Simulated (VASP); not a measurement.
# CaAg2Ge2 (I4/mmm) in VASP: single point with r2SCAN

Aim: the single point of CaAg2Ge2 with r2SCAN.

All numbers are computed with VASP 6.6.1; they aren't measurements. Logs are shortened: lines on timing, memory, paths and dates and some standing lists are left out, and cuts for length are marked.

## Step 1: The cell of the first run

Symmetry: I4/mmm, No. 139, tetragonal system. The conventional cell has a = 4.320 Å, b = 4.320 Å, c = 10.913 Å, α = 90.00°, β = 90.00°, γ = 90.00°. Within 4.4 Å of Ca (site symmetry 4/mmm) lie 10 Ge at 3.28 to 4.26 Å and 8 Ag at 3.48 Å and 4 Ca at 4.32 Å. Within 3.5 Å of Ag (site symmetry -4m2) lie 4 Ge at 2.65 Å and 4 Ag at 3.05 Å and 4 Ca at 3.48 Å. Ge (site symmetry 4mm) has 1 Ge at 2.39 Å and 4 Ag at 2.65 Å and 4 Ca at 3.28 Å within 3.3 Å.

## Step 2: Single point, r2SCAN

POSCAR

```
CaAg2Ge2
1.0
   -2.1600926486      2.1600926486      5.4566918843
    2.1600926486     -2.1600926486      5.4566918843
    2.1600926486      2.1600926486     -5.4566918843
Ca Ag Ge
1 2 2
Direct
    0.0000000000      0.0000000000      0.0000000000
    0.7500000000      0.2500000000      0.5000000000
    0.2500000000      0.7500000000      0.5000000000
    0.3904332970      0.3904332970      0.0000000000
    0.6095667030      0.6095667030      0.0000000000
```

INCAR.step1

```
  ALGO = Normal
  EDIFF = 1E-4
  ENCUT = 520
  GGA = PE
  ISMEAR = -1
  LASPH = T
  LCHARG = F
  LREAL = F
  LWAVE = T
  NBANDS = 38
  NELM = 80
  PREC = Accurate
  SIGMA = 0.1
```

INCAR.step2

```
  ALGO = Normal
  EDIFF = 1E-6
  ENCUT = 520
  ISIF = 2
  ISMEAR = -1
  ISTART = 1
  LASPH = T
  LCHARG = F
  LMIXTAU = T
  LREAL = F
  LWAVE = F
  METAGGA = R2SCAN
  NBANDS = 38
  NELM = 80
  PREC = Accurate
  SIGMA = 0.1
```

KPOINTS

```
k-points
0
Gamma
  8 8 8
```

Potentials or basis: VASP PAW PBE potentials, release 64 (Ca_sv, Ag, Ge_d).

Started as:

```sh
$ cat potpaw_PBE.64/Ca_sv/POTCAR potpaw_PBE.64/Ag/POTCAR potpaw_PBE.64/Ge_d/POTCAR > POTCAR
$ cp INCAR.step1 INCAR
$ mpirun -np 1 vasp_std > vasp.out
$ cp INCAR.step2 INCAR
$ mpirun -np 1 vasp_std > vasp.out
```

OUTCAR:

```text
EDIFF = 1E-6
   ENCUT = 520
   ISIF = 2
   ISMEAR = -1
   ISTART = 1
   LASPH = T
   LREAL = F
   METAGGA = R2SCAN
   NELM = 80
   PREC = Accurate

 ion  position               nearest neighbor table
   1  0.000  0.000  0.000-
   2  0.750  0.250  0.500-   4 2.65   5 2.65   4 2.65   5 2.65   3 3.05   3 3.05   3 3.05   3 3.05

   3  0.250  0.750  0.500-   4 2.65   5 2.65   4 2.65   5 2.65   2 3.05   2 3.05   2 3.05   2 3.05

   4  0.390  0.390  0.000-   5 2.39   3 2.65   2 2.65   3 2.65   2 2.65
   5  0.610  0.610  0.000-   4 2.39   2 2.65   3 2.65   2 2.65   3 2.65

  LATTYP: Found a body centered tetragonal cell.
 ALAT       =     4.3201852972
 C/A-ratio  =     2.5261378894

  Lattice vectors:

 A1 = (  -2.1600926486,   2.1600926486,   5.4566918843)
 A2 = (   2.1600926486,  -2.1600926486,   5.4566918843)
 A3 = (   2.1600926486,   2.1600926486,  -5.4566918843)

Analysis of symmetry for initial positions (statically):
=====================================================================
 Subroutine PRICEL returns:
 Original cell was already a primitive cell.

 Routine SETGRP: Setting up the symmetry group for a
 body centered tetragonal supercell.

 Subroutine GETGRP returns: Found 16 space group operations
 (whereof 16 operations were pure point group operations)
 out of a pool of 16 trial point group operations.

The static configuration has the point symmetry D_4h.

Analysis of symmetry for dynamics (positions and initial velocities):
=====================================================================
 Subroutine PRICEL returns:
 Original cell was already a primitive cell.

 Routine SETGRP: Setting up the symmetry group for a
 body centered tetragonal supercell.

 Subroutine GETGRP returns: Found 16 space group operations
 (whereof 16 operations were pure point group operations)
 out of a pool of 16 trial point group operations.

The dynamic configuration has the point symmetry D_4h.

 Subroutine INISYM returns: Found 16 space group operations
 (whereof 16 operations are pure point group operations),
 and found     1 'primitive' translations

----------------------------------------------------------------------------------------

                                     Primitive cell

  volume of cell :     101.8437

  direct lattice vectors                    reciprocal lattice vectors
    -2.160092649  2.160092649  5.456691884     0.000000000  0.231471553  0.091630609
     2.160092649 -2.160092649  5.456691884     0.231471553  0.000000000  0.091630609
     2.160092649  2.160092649 -5.456691884     0.231471553  0.231471553  0.000000000

  length of vectors
     6.253597910  6.253597910  6.253597910     0.248948284  0.248948284  0.327350210

  position of ions in fractional coordinates (direct lattice)
     0.000000000  0.000000000  0.000000000
     0.750000000  0.250000000  0.500000000
     0.250000000  0.750000000  0.500000000
     0.390433297  0.390433297  0.000000000
     0.609566703  0.609566703  0.000000000

  ion indices of the primitive-cell ions
   primitive index   ion index
                 1           1
                 2           2
                 3           3
                 4           4
                 5           5

----------------------------------------------------------------------------------------

 KPOINTS: k-points

Automatic generation of k-mesh.
 Grid dimensions read from file:
 generate k-points for:    8    8    8

 Generating k-lattice:

  Cartesian coordinates                     Fractional coordinates (reciprocal lattice)
     0.000000000  0.028933944  0.011453826     0.125000000  0.000000000 -0.000000000
     0.028933944  0.000000000  0.011453826     0.000000000  0.125000000 -0.000000000
     0.028933944  0.028933944  0.000000000     0.000000000  0.000000000  0.125000000

  Length of vectors
     0.031118536  0.031118536  0.040918776

  Shift w.r.t. Gamma in fractional coordinates (k-lattice)
     0.000000000  0.000000000  0.000000000

 Subroutine IBZKPT returns following result:
 ===========================================

 Found     59 irreducible k-points:

 Following reciprocal coordinates:
            Coordinates               Weight
  0.000000  0.000000  0.000000      1.000000
  0.125000  0.000000 -0.000000      8.000000
  0.250000  0.000000 -0.000000      8.000000
  0.375000  0.000000 -0.000000      8.000000
  0.500000  0.000000 -0.000000      4.000000
  0.125000  0.125000 -0.000000      8.000000
[... 16 lines left out ...]
  0.250000  0.125000  0.125000     16.000000
  0.375000  0.125000  0.125000      8.000000
 [... further k-points ...]
   k-points           NKPTS =     59   k-points in BZ     NKDIM =     59   number of bands    NBANDS=     38
   number of dos      NEDOS =    301   number of ions     NIONS =      5
   total plane-waves  NPLWV = 110592
   dimension x,y,z NGX =    48 NGY =   48 NGZ =   48
   dimension x,y,z NGXF=    96 NGYF=   96 NGZF=   96
   ions per type =               1   2   2
   NGX,Y,Z   is equivalent  to a cutoff of  12.76, 12.76, 12.76 a.u.
   NGXF,Y,Z  is equivalent  to a cutoff of  25.52, 25.52, 25.52 a.u.
 SYSTEM =  unknown system
   PREC   = accura    normal or accurate (medium, high low for compatibility)
   ISTART =      1    job   : 0-new  1-cont  2-samecut
   ICHARG =      0    charge: 1-file 2-atom 10-const
   ISPIN  =      1    spin polarized calculation?
   LNONCOLLINEAR =      F non collinear calculations
   LSORBIT =      F    spin-orbit coupling
   LASPH  =      T    aspherical Exc in radial PAW
   ENCUT  =  520.0 eV  38.22 Ry    6.18 a.u.  11.63 11.63 11.63*2*pi/ulx,y,z
   NELM   =     80;   NELMIN=  2; NELMDL=  0     # of ELM steps
   EDIFF  = 0.1E-05   stopping-criterion for ELM
   LREAL  =      F    real-space projection
   EDIFFG = 0.1E-04   stopping-criterion for IOM
   NSW    =      0    number of steps for IOM
   IBRION =     -1    ionic relax: 0-MD 1-quasi-New 2-CG
   NFREE  =      0    steps in history (QN), initial steepest desc. (CG)
   ISIF   =      2    stress and relaxation
   ISYM   =      2    0-nonsym 1-usesym 2-fastsym
   POTIM  = 0.5000    time-step for ionic-motion
   TEBEG  =    0.0;   TEEND  =   0.0 temperature during run
   PSTRESS=    0.0 pullay stress
   NELECT =      60.0000    total number of electrons
   NUPDOWN=      -1.0000    fix difference up-down
   EMIN   =  10.00;   EMAX   =-10.00  energy-range for DOS
   EFERMI =   0.00;   METHOD = LEGACY
   ISMEAR =    -1;   SIGMA  =   0.10  broadening in eV -4-tet -1-fermi 0-gaus
   EFERMI_NEDOS =   21; number of points for ismear=-14 and -15
   IALGO  =     38    algorithm
   IMIX   =      4    mixing-type and parameters
     AMIX     =   0.40;   BMIX     =  1.00
     AMIX_MAG =   1.60;   BMIX_MAG =  1.00
  volume/ion in A,a.u.               =      20.37       137.46
  Fermi-wavevector in a.u.,A,eV,Ry     =   1.372399  2.593459 25.626303  1.883480
  Thomas-Fermi vector in A             =   2.498010
   LORBIT       =      0    0 simple, 1 ext, 2 COOP (PROOUT), +10 PAW based schemes
   METAGGA = R2SCAN    functional components
   LHFCALC =     F    Hartree Fock is set to
   AEXX    =    0.0000 exact exchange contribution
   IVDW    =     0    specifies the selected vdW correction
   LEPSILON=     F    determine dielectric tensor
   LRPA    =     F    only Hartree local field effects (RPA)
 non-spin polarized calculation
  energy-cutoff  :      520.00
  volume of cell :      101.84
 maximum number of plane-waves:      2764
   NGX = 23   NGY = 23   NGZ = 23

 number of electron      60.0000005 magnetization

 Free energy of the ion-electron system (eV)
  ---------------------------------------------------
  ext. energy  EPLUGINS =         0.00000000
  ---------------------------------------------------
  free energy    TOTEN  =       -79.13834461 eV

  energy without entropy =      -79.09093733  energy(sigma->0) =      -79.11464097

 E-fermi :   6.0841     XC(G=0): -11.6111

 val. band max:        6.0607391472   @ k =   0.3750   0.1250  -0.0000
 cond. band min:       6.1419360838   @ k =  -0.1250   0.1250   0.1250
 fundamental gap:      0.0811969366
 Fermi energy:         6.0841414315

 k-point     1 :       0.0000    0.0000    0.0000
  band No.  band energies     occupation
      1     -36.8660      2.00000
      2     -19.0380      2.00000
      3     -18.9317      2.00000
      4     -18.9317      2.00000
      5     -18.8555      2.00000
      6     -18.8489      2.00000
[... 30 lines left out ...]
     37      10.4818      0.00000
     38      11.3396      0.00000

 k-point     2 :       0.1250    0.0000   -0.0000
  band No.  band energies     occupation
      1     -36.8658      2.00000
      2     -19.0380      2.00000
      3     -18.9318      2.00000
      4     -18.9316      2.00000
      5     -18.8554      2.00000
      6     -18.8494      2.00000
[... 30 lines left out ...]
     37      10.5766      0.00000
     38      11.2411      0.00000

 k-point     3 :       0.2500    0.0000   -0.0000
  band No.  band energies     occupation
      1     -36.8654      2.00000
      2     -19.0378      2.00000
      3     -18.9320      2.00000
      4     -18.9314      2.00000
      5     -18.8551      2.00000
      6     -18.8505      2.00000
[... 30 lines left out ...]
     37      10.9362      0.00000
     38      11.2707      0.00000

 k-point     4 :       0.3750    0.0000   -0.0000
  band No.  band energies     occupation
      1     -36.8649      2.00000
      2     -19.0376      2.00000
      3     -18.9322      2.00000
      4     -18.9312      2.00000
      5     -18.8547      2.00000
      6     -18.8516      2.00000
[... 30 lines left out ...]
     37      11.0634      0.00000
     38      11.4438      0.00000
[... 703 lines left out ...]
      4     -18.9320      2.00000
      5     -18.8542      2.00000
      6     -18.8506      2.00000
[... 30 lines left out ...]
     37      11.0708      0.00000
     38      11.4697      0.00000

 k-point    23 :       0.2500    0.1250    0.1250
  band No.  band energies     occupation
      1     -36.8643      2.00000
      2     -19.0372      2.00000
      3     -18.9329      2.00000
      4     -18.9324      2.00000
      5     -18.8537      2.00000
      6     -18.8506      2.00000
[... 30 lines left out ...]
     37      11.0218      0.00000
     38      11.5148      0.00000

 k-point    24 :       0.3750    0.1250    0.1250
  band No.  band energies     occupation
      1     -36.8641      2.00000
      2     -19.0371      2.00000
      3     -18.9331      2.00000
      4     -18.9326      2.00000
      5     -18.8535      2.00000
      6     -18.8506      2.00000
[... 30 lines left out ...]
     37      11.0248      0.00000
     38      11.9181      0.00000

 [... further k-points ...]

------------------------ aborting loop because EDIFF is reached ----------------------------------------

  FORCE on cell =-STRESS in cart. coord.  units (eV):
  Direction    XX          YY          ZZ          XY          YZ          ZX
  --------------------------------------------------------------------------------------
  -------------------------------------------------------------------------------------
  Total       -0.0155201     -0.0155201      0.0266151      0.0000000     -0.0000000      0.0000000
  in kB       -0.2441586     -0.2441586      0.4187022      0.0000000     -0.0000000      0.0000000
  external PRESSURE =      -0.0232050 kB  Pullay stress =       0.0000000 kB

 VOLUME and BASIS-vectors are now :
 -----------------------------------------------------------------------------
  energy-cutoff  :      520.00
  volume of cell :      101.84
      direct lattice vectors                 reciprocal lattice vectors
    -2.160092649  2.160092649  5.456691884     0.000000000  0.231471553  0.091630609
     2.160092649 -2.160092649  5.456691884     0.231471553  0.000000000  0.091630609
     2.160092649  2.160092649 -5.456691884     0.231471553  0.231471553  0.000000000

 POSITION                                       TOTAL-FORCE (eV/Angst)
 -----------------------------------------------------------------------------------
      0.00000      0.00000      0.00000         0.000000      0.000000     -0.000000
      0.00000      2.16009      2.72835         0.000000      0.000000     -0.000000
      2.16009      0.00000      2.72835         0.000000      0.000000      0.000000
      0.00000      0.00000      4.26095        -0.000000     -0.000000     -0.050486
      0.00000      0.00000      6.65244        -0.000000     -0.000000      0.050486
 -----------------------------------------------------------------------------------
    total drift:                                0.000000     -0.000000     -0.000000

  FREE ENERGIE OF THE ION-ELECTRON SYSTEM (eV)
  ---------------------------------------------------
  free  energy   TOTEN  =       -79.1383446058 eV

  energy  without entropy=      -79.0909373300  energy(sigma->0) =      -79.11464097
```

Wall time 16 min (1 thread of Intel Xeon Platinum 8488C (Sapphire Rapids), shared host); peak memory 0.5 GiB.

Results:

* Free energy: -79.1383 eV
* Pressure: 0.0 GPa
* Largest force: 0.050 eV/Å
* Band gap on the k mesh: zero (bands 30 and 31 overlap by 3.02 eV)

Forces on the atoms (eV/Å):
```
Ca   0.000  0.000  0.000
Ag   0.000  0.000  0.000
Ag   0.000  0.000  0.000
Ge   0.000  0.000 -0.050
Ge   0.000  0.000  0.050
```

Levels at points of the mesh, in eV from the Fermi level:
```tsv
k point	band 27	band 28	band 29	band 30	band 31	band 32	band 33	band 34
(0.00, 0.00, 0.00)	-3.75	-0.59	-0.59	0.56	0.56	1.27	2.89	3.81
(0.50, 0.00, 0.00)	-3.94	-3.04	-0.59	0.32	1.62	2.16	3.24	3.49
(0.50, 0.50, 0.00)	-2.81	-2.70	-2.60	-1.97	-1.01	2.12	3.33	3.75
(0.50, 0.50, 0.50)	-1.49	-1.49	-0.36	1.31	1.76	2.49	2.72	2.72
```

Caveat: the PAW data sets were made with another functional, which shifts forces and pressure a little.
